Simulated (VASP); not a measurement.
# CsK3 (Fm-3m) in VASP: further runs, part 2 of 2

VASP 6.6.1.

## Step 6: Single point, PBEsol

This run uses another cell than the first one, of 88.75 Å³/atom.

INCAR reads:

```
SYSTEM = CsK3
ALGO = Normal
EDIFF = 1E-7
ENCUT = 520
GGA = PS
ISIF = 2
ISMEAR = 1
LASPH = .True.
LCHARG = .False.
LREAL = .False.
LWAVE = .False.
NBANDS = 26
NELM = 100
PREC = Accurate
SIGMA = 0.15
```

KPOINTS reads:

```
k-points
0
Gamma
  4 4 4
  0 0 0
```

POSCAR reads:

```
CsK3
1.0
    0.0000000000      5.6198558327      5.6198558327
    5.6198558327      0.0000000000      5.6198558327
    5.6198558327      5.6198558327      0.0000000000
K Cs
3 1
Direct
    0.2500000000      0.2500000000      0.2500000000
    0.7500000000      0.7500000000      0.7500000000
    0.5000000000      0.5000000000      0.5000000000
    0.0000000000      0.0000000000      0.0000000000
```

Potentials or basis: VASP PAW PBE potentials, release 64 (K_sv, Cs_sv).

The run is started by

```bash
$ cat potpaw_PBE.64/K_sv/POTCAR potpaw_PBE.64/Cs_sv/POTCAR > POTCAR
$ mpirun -np 1 vasp_std > vasp.out
```

OUTCAR:

```text
SYSTEM = CsK3
   EDIFF = 1E-7
   ENCUT = 520
   GGA = PS
   ISIF = 2
   ISMEAR = 1
   LASPH = .True.
   LREAL = .False.
   NELM = 100
   PREC = Accurate

 ion  position               nearest neighbor table
   1  0.250  0.250  0.250-
   2  0.750  0.750  0.750-
   3  0.500  0.500  0.500-
   4  0.000  0.000  0.000-

  LATTYP: Found a face centered cubic cell.
 ALAT       =    11.2397116654
[... 408 lines left out ...]

  FORCE on cell =-STRESS in cart. coord.  units (eV):
  Direction    XX          YY          ZZ          XY          YZ          ZX
  --------------------------------------------------------------------------------------
  -------------------------------------------------------------------------------------
  Total       -0.6340941     -0.6340941     -0.6340941     -0.0000000      0.0000000     -0.0000000
  in kB       -2.8619285     -2.8619285     -2.8619285     -0.0000000      0.0000000     -0.0000000
  external PRESSURE =      -2.8619285 kB  Pullay stress =       0.0000000 kB

 VOLUME and BASIS-vectors are now :
 -----------------------------------------------------------------------------
  energy-cutoff  :      520.00
  volume of cell :      354.98
      direct lattice vectors                 reciprocal lattice vectors
     0.000000000  5.619855833  5.619855833    -0.088970254  0.088970254  0.088970254
     5.619855833  0.000000000  5.619855833     0.088970254 -0.088970254  0.088970254
     5.619855833  5.619855833  0.000000000     0.088970254  0.088970254 -0.088970254

 POSITION                                       TOTAL-FORCE (eV/Angst)
 -----------------------------------------------------------------------------------
      2.80993      2.80993      2.80993         0.000000      0.000000      0.000000
      8.42978      8.42978      8.42978        -0.000000     -0.000000     -0.000000
      5.61986      5.61986      5.61986         0.000000      0.000000      0.000000
      0.00000      0.00000      0.00000         0.000000      0.000000      0.000000
 -----------------------------------------------------------------------------------
    total drift:                                0.000000     -0.000000     -0.000000

  FREE ENERGIE OF THE ION-ELECTRON SYSTEM (eV)
  ---------------------------------------------------
  free  energy   TOTEN  =        -4.2701760631 eV

  energy  without entropy=       -4.2700100441  energy(sigma->0) =       -4.27012072
```

OSZICAR:

```text
N       E                     dE             d eps       ncg     rms          rms(c)
DAV:   1     0.264574172548E+03    0.26457E+03   -0.14080E+04   416   0.107E+03
DAV:   2     0.231823798675E+02   -0.24139E+03   -0.23721E+03   544   0.277E+02
DAV:   3    -0.328567940870E+01   -0.26468E+02   -0.26348E+02   662   0.709E+01
DAV:   4    -0.421958667268E+01   -0.93391E+00   -0.93247E+00   512   0.153E+01
DAV:   5    -0.427295635524E+01   -0.53370E-01   -0.53356E-01   656   0.282E+00    0.263E+00
DAV:   6    -0.427015592706E+01    0.28004E-02   -0.19781E-02   528   0.686E-01    0.169E+00
DAV:   7    -0.426997088080E+01    0.18505E-03   -0.20243E-02   558   0.661E-01    0.153E-01
DAV:   8    -0.427012197346E+01   -0.15109E-03   -0.19908E-03   528   0.272E-01    0.609E-02
DAV:   9    -0.427016272861E+01   -0.40755E-04   -0.10831E-04   640   0.478E-02    0.248E-02
DAV:  10    -0.427017758557E+01   -0.14857E-04   -0.66220E-05   506   0.368E-02    0.705E-03
DAV:  11    -0.427017590943E+01    0.16761E-05   -0.29610E-06   520   0.686E-03    0.196E-03
DAV:  12    -0.427017622265E+01   -0.31323E-06   -0.30179E-07   410   0.372E-03    0.763E-04
DAV:  13    -0.427017601524E+01    0.20742E-06   -0.30124E-08   254   0.121E-03    0.302E-04
DAV:  14    -0.427017606306E+01   -0.47827E-07   -0.57259E-09   242   0.424E-04
   1 F= -.42701761E+01 E0= -.42701207E+01  d E =-.166019E-03
```

stdout:

```text
POSCAR found type information on POSCAR K Cs
 POSCAR found :  2 types and       4 ions
 scaLAPACK will be used
 -----------------------------------------------------------------------------
|                                                                             |
|                                                                             |
|     You enforced a specific xc type in the INCAR file but a different       |
|     I HOPE YOU KNOW WHAT YOU ARE DOING!                                     |
|                                                                             |
 -----------------------------------------------------------------------------

 LDA part: xc-table for (Slater+PW92), standard interpolation
 POSCAR, INCAR and KPOINTS ok, starting setup
 FFT: planning ... GRIDC
 FFT: planning ... GRID_SOFT
 FFT: planning ... GRID
 WAVECAR not read
 entering main loop
```

Run time: 3.7 min. Hardware: 1 thread of AMD EPYC 7R43 (Zen 3), shared host; peak memory 0.43 GiB.

What came out:

| Item | Value |
| --- | --- |
| Free energy | -4.2702 eV |
| Pressure | -0.3 GPa |
| Band gap on the k mesh | zero (bands 18 and 19 overlap by 1.34 eV) |

Caveat: the PAW data sets were made with another functional, which shifts forces and pressure a little; spin-orbit coupling is left out, which moves the levels of the heavy elements.

## Step 7: Overview

| cell | gap on the mesh (eV) | pressure (GPa) |
| --- | --- | --- |
| a = 7.517 Å, angles 60.0°, 4 atoms | none | 0.2 |
| a = 7.629 Å, angles 60.0°, 4 atoms | none | 0.0 |
| a = 7.738 Å, angles 60.0°, 4 atoms | none | -0.1 |
| a = 7.844 Å, angles 60.0°, 4 atoms | none | -0.2 |
| a = 7.948 Å, angles 60.0°, 4 atoms | none | -0.3 |

Alike in all rows: task single point; level PBEsol; potentials or basis VASP PAW PBE potentials, release 64 (K_sv, Cs_sv); no spin polarisation; k mesh 4 × 4 × 4; cutoff (eV) 520; smearing methfessel-paxton 0.15 eV.

Caveats: the PAW data sets were made with another functional, which shifts forces and pressure a little; spin-orbit coupling is left out, which moves the levels of the heavy elements.

Total energies depend on the potentials used, so only differences within one code and one set of settings carry meaning.
